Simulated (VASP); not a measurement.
# Ga2Pt (Fm-3m) in VASP: a series of runs

Runs on Ga2Pt. Level: r2SCAN. Tasks: single point.

Program: VASP 6.6.1. These are calculated values, not measurements. Logs are shortened: lines on timing, memory, paths and dates and some standing lists are left out, and cuts for length are marked.

### 1 The cell of the first run

Symmetry: Fm-3m, No. 225, cubic system. The conventional cell has a = 5.934 Å, b = 5.934 Å, c = 5.934 Å, α = 90.00°, β = 90.00°, γ = 90.00°. Within 3.4 Å of Ga (site symmetry -43m) lie 4 Pt at 2.57 Å and 6 Ga at 2.97 Å. Pt (site symmetry m-3m) has 8 Ga at 2.57 Å within 3.4 Å.

### 2 Single point, r2SCAN

Input file POSCAR:

```
Ga2Pt
1.0
    0.0000000000      2.9669777086      2.9669777086
    2.9669777086      0.0000000000      2.9669777086
    2.9669777086      2.9669777086      0.0000000000
Ga Pt
2 1
Direct
    0.2500000000      0.2500000000      0.2500000000
    0.7500000000      0.7500000000      0.7500000000
    0.0000000000      0.0000000000      0.0000000000
```

Input file INCAR.step1:

```
PREC = Accurate ; ENCUT = 520
ISMEAR = -1 ; SIGMA = 0.1
LREAL = False ; LASPH = True
NELM = 80 ; NBANDS = 25
GGA = PE ; ALGO = Normal
EDIFF = 1E-4 ; LWAVE = True
LCHARG = False
```

Input file INCAR.step2:

```
PREC = Accurate ; ENCUT = 520
EDIFF = 1E-6 ; ISMEAR = -1
SIGMA = 0.1 ; LREAL = False
LASPH = True ; NELM = 80
ALGO = Normal ; ISIF = 2
LWAVE = False ; LCHARG = False
METAGGA = R2SCAN ; LMIXTAU = True
NBANDS = 25 ; ISTART = 1
```

Input file KPOINTS:

```
Automatic mesh
0
Gamma
  9 9 9
```

Potentials or basis: VASP PAW PBE potentials, release 64 (Ga_d, Pt).

The run is started by

```
> cat potpaw_PBE.64/Ga_d/POTCAR potpaw_PBE.64/Pt/POTCAR > POTCAR
> cp INCAR.step1 INCAR
> mpirun -np 1 vasp_std > vasp.out
> cp INCAR.step2 INCAR
> mpirun -np 1 vasp_std > vasp.out
```

OUTCAR:

```text
PREC = Accurate
   ENCUT = 520
   EDIFF = 1E-6
   ISMEAR = -1
   LREAL = False
   LASPH = True
   NELM = 80
   ISIF = 2
   METAGGA = R2SCAN
   ISTART = 1

 ion  position               nearest neighbor table
   1  0.250  0.250  0.250-   3 2.57   3 2.57   3 2.57   3 2.57
   2  0.750  0.750  0.750-   3 2.57   3 2.57   3 2.57   3 2.57
   3  0.000  0.000  0.000-   2 2.57   2 2.57   2 2.57   1 2.57   2 2.57   1 2.57   1 2.57   1 2.57

  LATTYP: Found a face centered cubic cell.
 ALAT       =     5.9339554172

  Lattice vectors:

 A1 = (   0.0000000000,   2.9669777086,   2.9669777086)
 A2 = (   2.9669777086,   0.0000000000,   2.9669777086)
 A3 = (   2.9669777086,   2.9669777086,   0.0000000000)

Analysis of symmetry for initial positions (statically):
=====================================================================
 Subroutine PRICEL returns:
 Original cell was already a primitive cell.

 Routine SETGRP: Setting up the symmetry group for a
 face centered cubic supercell.

 Subroutine GETGRP returns: Found 48 space group operations
 (whereof 48 operations were pure point group operations)
 out of a pool of 48 trial point group operations.

The static configuration has the point symmetry O_h .

Analysis of symmetry for dynamics (positions and initial velocities):
=====================================================================
 Subroutine PRICEL returns:
 Original cell was already a primitive cell.

 Routine SETGRP: Setting up the symmetry group for a
 face centered cubic supercell.

 Subroutine GETGRP returns: Found 48 space group operations
 (whereof 48 operations were pure point group operations)
 out of a pool of 48 trial point group operations.

The dynamic configuration has the point symmetry O_h .

 Subroutine INISYM returns: Found 48 space group operations
 (whereof 48 operations are pure point group operations),
 and found     1 'primitive' translations

----------------------------------------------------------------------------------------

                                     Primitive cell

  volume of cell :      52.2364

  direct lattice vectors                    reciprocal lattice vectors
     0.000000000  2.966977709  2.966977709    -0.168521657  0.168521657  0.168521657
     2.966977709  0.000000000  2.966977709     0.168521657 -0.168521657  0.168521657
     2.966977709  2.966977709  0.000000000     0.168521657  0.168521657 -0.168521657

  length of vectors
     4.195940115  4.195940115  4.195940115     0.291888072  0.291888072  0.291888072

  position of ions in fractional coordinates (direct lattice)
     0.250000000  0.250000000  0.250000000
     0.750000000  0.750000000  0.750000000
     0.000000000  0.000000000  0.000000000

  ion indices of the primitive-cell ions
   primitive index   ion index
                 1           1
                 2           2
                 3           3

----------------------------------------------------------------------------------------

 KPOINTS: Automatic mesh

Automatic generation of k-mesh.
 Grid dimensions read from file:
 generate k-points for:    9    9    9

 Generating k-lattice:

  Cartesian coordinates                     Fractional coordinates (reciprocal lattice)
    -0.018724629  0.018724629  0.018724629     0.111111111  0.000000000  0.000000000
     0.018724629 -0.018724629  0.018724629     0.000000000  0.111111111  0.000000000
     0.018724629  0.018724629 -0.018724629     0.000000000  0.000000000  0.111111111

  Length of vectors
     0.032432008  0.032432008  0.032432008

  Shift w.r.t. Gamma in fractional coordinates (k-lattice)
     0.000000000  0.000000000  0.000000000

 Subroutine IBZKPT returns following result:
 ===========================================

 Found     35 irreducible k-points:

 Following reciprocal coordinates:
            Coordinates               Weight
  0.000000  0.000000  0.000000      1.000000
  0.111111  0.000000  0.000000      8.000000
  0.222222  0.000000  0.000000      8.000000
  0.333333  0.000000  0.000000      8.000000
  0.444444  0.000000  0.000000      8.000000
  0.111111  0.111111  0.000000      6.000000
[... 16 lines left out ...]
 -0.333333  0.333333  0.000000     12.000000
  0.444444  0.444444  0.000000      6.000000
 [... further k-points ...]
   k-points           NKPTS =     35   k-points in BZ     NKDIM =     35   number of bands    NBANDS=     25
   number of dos      NEDOS =    301   number of ions     NIONS =      3
   total plane-waves  NPLWV =  32768
   dimension x,y,z NGX =    32 NGY =   32 NGZ =   32
   dimension x,y,z NGXF=    64 NGYF=   64 NGZF=   64
   ions per type =               2   1
   NGX,Y,Z   is equivalent  to a cutoff of  12.68, 12.68, 12.68 a.u.
   NGXF,Y,Z  is equivalent  to a cutoff of  25.36, 25.36, 25.36 a.u.
 SYSTEM =  unknown system
   PREC   = accura    normal or accurate (medium, high low for compatibility)
   ISTART =      1    job   : 0-new  1-cont  2-samecut
   ICHARG =      0    charge: 1-file 2-atom 10-const
   ISPIN  =      1    spin polarized calculation?
   LNONCOLLINEAR =      F non collinear calculations
   LSORBIT =      F    spin-orbit coupling
   LASPH  =      T    aspherical Exc in radial PAW
   ENCUT  =  520.0 eV  38.22 Ry    6.18 a.u.   7.80  7.80  7.80*2*pi/ulx,y,z
   NELM   =     80;   NELMIN=  2; NELMDL=  0     # of ELM steps
   EDIFF  = 0.1E-05   stopping-criterion for ELM
   LREAL  =      F    real-space projection
   EDIFFG = 0.1E-04   stopping-criterion for IOM
   NSW    =      0    number of steps for IOM
   IBRION =     -1    ionic relax: 0-MD 1-quasi-New 2-CG
   NFREE  =      0    steps in history (QN), initial steepest desc. (CG)
   ISIF   =      2    stress and relaxation
   ISYM   =      2    0-nonsym 1-usesym 2-fastsym
   POTIM  = 0.5000    time-step for ionic-motion
   TEBEG  =    0.0;   TEEND  =   0.0 temperature during run
   PSTRESS=    0.0 pullay stress
   NELECT =      36.0000    total number of electrons
   NUPDOWN=      -1.0000    fix difference up-down
   EMIN   =  10.00;   EMAX   =-10.00  energy-range for DOS
   EFERMI =   0.00;   METHOD = LEGACY
   ISMEAR =    -1;   SIGMA  =   0.10  broadening in eV -4-tet -1-fermi 0-gaus
   EFERMI_NEDOS =   21; number of points for ismear=-14 and -15
   IALGO  =     38    algorithm
   IMIX   =      4    mixing-type and parameters
     AMIX     =   0.40;   BMIX     =  1.00
     AMIX_MAG =   1.60;   BMIX_MAG =  1.00
  volume/ion in A,a.u.               =      17.41       117.50
  Fermi-wavevector in a.u.,A,eV,Ry     =   1.446055  2.732647 28.450791  2.091074
  Thomas-Fermi vector in A             =   2.564167
   LORBIT       =      0    0 simple, 1 ext, 2 COOP (PROOUT), +10 PAW based schemes
   METAGGA = R2SCAN    functional components
   LHFCALC =     F    Hartree Fock is set to
   AEXX    =    0.0000 exact exchange contribution
   IVDW    =     0    specifies the selected vdW correction
   LEPSILON=     F    determine dielectric tensor
   LRPA    =     F    only Hartree local field effects (RPA)
 non-spin polarized calculation
  energy-cutoff  :      520.00
  volume of cell :       52.24
 maximum number of plane-waves:      1420
   NGX = 15   NGY = 15   NGZ = 15

 number of electron      36.0000027 magnetization

 Free energy of the ion-electron system (eV)
  ---------------------------------------------------
  ext. energy  EPLUGINS =         0.00000000
  ---------------------------------------------------
  free energy    TOTEN  =       -76.31324842 eV

  energy without entropy =      -76.28093179  energy(sigma->0) =      -76.29709011

 E-fermi :   7.0327     XC(G=0): -12.7191

 val. band max:        6.9999063576   @ k =   0.4444   0.3333   0.1111
 cond. band min:       7.0414981233   @ k =   0.3333   0.2222   0.1111
 fundamental gap:      0.0415917657
 Fermi energy:         7.0327416257

 k-point     1 :       0.0000    0.0000    0.0000
  band No.  band energies     occupation
      1      -8.5761      2.00000
      2      -8.5761      2.00000
      3      -8.4682      2.00000
      4      -8.4682      2.00000
      5      -8.4682      2.00000
      6      -8.2939      2.00000
[... 17 lines left out ...]
     24      13.6438      0.00000
     25      13.6438      0.00000

 k-point     2 :       0.1111    0.0000    0.0000
  band No.  band energies     occupation
      1      -8.5632      2.00000
      2      -8.5632      2.00000
      3      -8.4714      2.00000
      4      -8.4630      2.00000
      5      -8.4630      2.00000
      6      -8.2988      2.00000
[... 17 lines left out ...]
     24      14.0269      0.00000
     25      14.0410      0.00000

 k-point     3 :       0.2222    0.0000    0.0000
  band No.  band energies     occupation
      1      -8.5264      2.00000
      2      -8.5264      2.00000
      3      -8.4726      2.00000
      4      -8.4480      2.00000
      5      -8.4480      2.00000
      6      -8.3130      2.00000
[... 17 lines left out ...]
     24      14.8102      0.00000
     25      15.3537      0.00000

 k-point     4 :       0.3333    0.0000    0.0000
  band No.  band energies     occupation
      1      -8.4711      2.00000
      2      -8.4711      2.00000
      3      -8.4604      2.00000
      4      -8.4252      2.00000
      5      -8.4252      2.00000
      6      -8.3352      2.00000
[... 17 lines left out ...]
     24      15.9505      0.00000
     25      16.9155      0.00000
[... 477 lines left out ...]
 k-point    22 :      -0.4444    0.3333    0.0000
  band No.  band energies     occupation
      1      -8.5066      2.00000
      2      -8.4942      2.00000
      3      -8.4541      2.00000
      4      -8.3857      2.00000
      5      -8.3807      2.00000
      6      -8.3743      2.00000
[... 17 lines left out ...]
     24      17.4800      0.00000
     25      18.6984      0.00000

 k-point    23 :      -0.3333    0.3333    0.0000
  band No.  band energies     occupation
      1      -8.4790      2.00000
      2      -8.4647      2.00000
      3      -8.4510      2.00000
      4      -8.4163      2.00000
      5      -8.3876      2.00000
      6      -8.3616      2.00000
[... 17 lines left out ...]
     24      16.8401      0.00000
     25      17.9300      0.00000

 k-point    24 :       0.4444    0.4444    0.0000
  band No.  band energies     occupation
      1      -8.5433      2.00000
      2      -8.5302      2.00000
      3      -8.4446      2.00000
      4      -8.3922      2.00000
      5      -8.3922      2.00000
      6      -8.3544      2.00000
[... 17 lines left out ...]
     24      17.8514      0.00000
     25      18.6311      0.00000

 [... further k-points ...]

------------------------ aborting loop because EDIFF is reached ----------------------------------------

  FORCE on cell =-STRESS in cart. coord.  units (eV):
  Direction    XX          YY          ZZ          XY          YZ          ZX
  --------------------------------------------------------------------------------------
  -------------------------------------------------------------------------------------
  Total        0.0374959      0.0374959      0.0374959      0.0000000      0.0000000      0.0000000
  in kB        1.1500639      1.1500639      1.1500639      0.0000000      0.0000000      0.0000000
  external PRESSURE =       1.1500639 kB  Pullay stress =       0.0000000 kB

 VOLUME and BASIS-vectors are now :
 -----------------------------------------------------------------------------
  energy-cutoff  :      520.00
  volume of cell :       52.24
      direct lattice vectors                 reciprocal lattice vectors
     0.000000000  2.966977709  2.966977709    -0.168521657  0.168521657  0.168521657
     2.966977709  0.000000000  2.966977709     0.168521657 -0.168521657  0.168521657
     2.966977709  2.966977709  0.000000000     0.168521657  0.168521657 -0.168521657

 POSITION                                       TOTAL-FORCE (eV/Angst)
 -----------------------------------------------------------------------------------
      1.48349      1.48349      1.48349         0.000000      0.000000      0.000000
      4.45047      4.45047      4.45047        -0.000000     -0.000000     -0.000000
      0.00000      0.00000      0.00000         0.000000     -0.000000      0.000000
 -----------------------------------------------------------------------------------
    total drift:                               -0.000000     -0.000000      0.000000

  FREE ENERGIE OF THE ION-ELECTRON SYSTEM (eV)
  ---------------------------------------------------
  free  energy   TOTEN  =       -76.3132484245 eV

  energy  without entropy=      -76.2809317898  energy(sigma->0) =      -76.29709011
```

Run time: 4.3 min. Hardware: 1 thread of Intel Xeon 8259CL, shared host; peak memory 0.21 GiB.

Results:

| Property | Result |
| --- | --- |
| Free energy | -76.3132 eV |
| Pressure | 0.1 GPa |
| Band gap on the k mesh | zero (bands 18 and 19 overlap by 7.06 eV) |

Levels at points of the mesh, in eV from the Fermi level:
| k point | band 16 | band 17 | band 18 | band 19 | band 20 | band 21 |
| --- | --- | --- | --- | --- | --- | --- |
| (0.00, 0.00, 0.00) | -3.54 | 0.36 | 5.31 | 5.31 | 5.31 | 5.39 |

Caveat: the PAW data sets were made with another functional, which shifts forces and pressure a little; spin-orbit coupling is left out, which moves the levels of the heavy elements.

### 3 Single point, r2SCAN

This run uses another cell than the first one, of 16.37 Å³/atom.

Input file POSCAR:

```
Ga2Pt
1.0
    0.0000000000      2.9064101500      2.9064101500
    2.9064101500      0.0000000000      2.9064101500
    2.9064101500      2.9064101500      0.0000000000
Ga Pt
2 1
Direct
    0.2500000000      0.2500000000      0.2500000000
    0.7500000000      0.7500000000      0.7500000000
    0.0000000000      0.0000000000      0.0000000000
```

Input file INCAR.step1:

```
SYSTEM = Ga2Pt
  PREC = Accurate
  ENCUT = 520
  ISMEAR = -1
  SIGMA = 0.1
  LREAL = .False.
  LASPH = .True.
  NELM = 100
  NBANDS = 25
  GGA = PE
  ALGO = Normal
  EDIFF = 1E-4
  LWAVE = .True.
  LCHARG = .False.
```

Input file INCAR.step2:

```
SYSTEM = Ga2Pt
  PREC = Accurate
  ENCUT = 520
  EDIFF = 1E-7
  ISMEAR = -1
  SIGMA = 0.1
  LREAL = .False.
  LASPH = .True.
  NELM = 100
  ALGO = Normal
  ISIF = 2
  LWAVE = .False.
  LCHARG = .True.
  METAGGA = R2SCAN
  LMIXTAU = .True.
  LELF = .True.
  LVHAR = .True.
  NBANDS = 25
  ISTART = 1
```

Input file KPOINTS:

```
regular mesh
0
Gamma
  10 10 10
  0 0 0
```

Potentials or basis: VASP PAW PBE potentials, release 64 (Ga_d, Pt).

The run is started by

```
> cat potpaw_PBE.64/Ga_d/POTCAR potpaw_PBE.64/Pt/POTCAR > POTCAR
> cp INCAR.step1 INCAR
> mpirun -np 1 vasp_std > vasp.out
> cp INCAR.step2 INCAR
> mpirun -np 1 vasp_std > vasp.out
```

Wall time 5.8 min (1 thread of Intel Xeon 8259CL, shared host); peak memory 0.22 GiB.

It converged, with:

* Free energy: -76.2158 eV
* Pressure: 10.1 GPa
* Band gap on the k mesh: zero (bands 18 and 19 overlap by 7.72 eV)

Levels at points of the mesh, in eV from the Fermi level:
| k point | band 16 | band 17 | band 18 | band 19 | band 20 | band 21 |
| --- | --- | --- | --- | --- | --- | --- |
| (0.00, 0.00, 0.00) | -3.74 | 0.77 | 5.59 | 5.59 | 5.59 | 5.75 |
| (0.50, 0.00, 0.00) | -3.60 | -3.60 | 1.29 | 1.29 | 3.48 | 4.94 |
| (0.50, 0.50, 0.00) | -3.52 | -3.18 | -2.13 | -2.13 | 2.48 | 4.64 |

Caveat: the cell stands under pressure; the PAW data sets were made with another functional, which shifts forces and pressure a little; spin-orbit coupling is left out, which moves the levels of the heavy elements.

### 4 Single point, r2SCAN

This run uses another cell than the first one, of 16.72 Å³/atom.

Input file POSCAR:

```
Ga2Pt
1.0
    0.0000000000      2.9268785000      2.9268785000
    2.9268785000      0.0000000000      2.9268785000
    2.9268785000      2.9268785000      0.0000000000
Ga Pt
2 1
Direct
    0.2500000000      0.2500000000      0.2500000000
    0.7500000000      0.7500000000      0.7500000000
    0.0000000000      0.0000000000      0.0000000000
```

Input file INCAR.step1:

```
PREC     = Accurate       # precision mode
ENCUT    = 520            # plane-wave cutoff, eV
ISMEAR   = -1             # smearing method
SIGMA    = 0.1            # smearing width, eV
LREAL    = False          # projectors in reciprocal space
LASPH    = True           # aspherical terms in the spheres
NELM     = 100            # most SCF steps
NBANDS   = 25             # bands
GGA      = PE             # functional
ALGO     = Normal         # electronic algorithm
EDIFF    = 1E-4           # SCF threshold, eV
LWAVE    = True           # write WAVECAR
LCHARG   = False          # write CHGCAR
```

Input file INCAR.step2:

```
PREC     = Accurate       # precision mode
ENCUT    = 520            # plane-wave cutoff, eV
EDIFF    = 1E-6           # SCF threshold, eV
ISMEAR   = -1             # smearing method
SIGMA    = 0.1            # smearing width, eV
LREAL    = False          # projectors in reciprocal space
LASPH    = True           # aspherical terms in the spheres
NELM     = 100            # most SCF steps
ALGO     = Normal         # electronic algorithm
ISIF     = 2              # what is computed and relaxed
LWAVE    = False          # write WAVECAR
LCHARG   = True           # write CHGCAR
METAGGA  = R2SCAN         # meta-GGA
LMIXTAU  = True         
LELF     = True           # ELF
LVHAR    = True         
NBANDS   = 25             # bands
ISTART   = 1
```

Input file KPOINTS:

```
Automatic mesh
0
Gamma
  10 10 10
```

The run is started by

```
> cat potpaw_PBE.64/Ga_d/POTCAR potpaw_PBE.64/Pt/POTCAR > POTCAR
> cp INCAR.step1 INCAR
> mpirun -np 1 vasp_std > vasp.out
> cp INCAR.step2 INCAR
> mpirun -np 1 vasp_std > vasp.out
```

It took 4.7 min on 1 thread of Intel Xeon 8259CL, shared host; peak memory 0.22 GiB.

It converged, with:

```
Free energy            : -76.2692 eV
Pressure               : 6.4 GPa
Band gap on the k mesh : zero (bands 18 and 19 overlap by 7.57 eV)
```

Levels at points of the mesh, in eV from the Fermi level:
```csv
k point,band 16,band 17,band 18,band 19,band 20,band 21
"(0.00, 0.00, 0.00)",-3.66,0.64,5.51,5.51,5.51,5.64
"(0.50, 0.00, 0.00)",-3.52,-3.52,1.29,1.29,3.44,4.74
"(0.50, 0.50, 0.00)",-3.44,-3.13,-2.06,-2.06,2.34,4.60
```

Caveat: the cell stands under pressure; the PAW data sets were made with another functional, which shifts forces and pressure a little; spin-orbit coupling is left out, which moves the levels of the heavy elements.

### 5 The runs side by side

| cell | k mesh | gap on the mesh (eV) | pressure (GPa) |
| --- | --- | --- | --- |
| a = 4.196 Å, angles 60.0°, 3 atoms | 9 × 9 × 9 | none | 0.1 |
| a = 4.110 Å, angles 60.0°, 3 atoms | 10 × 10 × 10 | none | 10.1 |
| a = 4.139 Å, angles 60.0°, 3 atoms | 10 × 10 × 10 | none | 6.4 |

Alike in all rows: task single point; level r2SCAN; potentials or basis VASP PAW PBE potentials, release 64 (Ga_d, Pt); no spin polarisation; cutoff (eV) 520; smearing fermi-dirac 0.1 eV.

Caveats: the PAW data sets were made with another functional, which shifts forces and pressure a little; spin-orbit coupling is left out, which moves the levels of the heavy elements; the cell stands under pressure (at least some runs).

Absolute energies hang on the potentials; compare differences alone.

The gap in the log of VASP goes by the Fermi energy; the results here count the filled bands.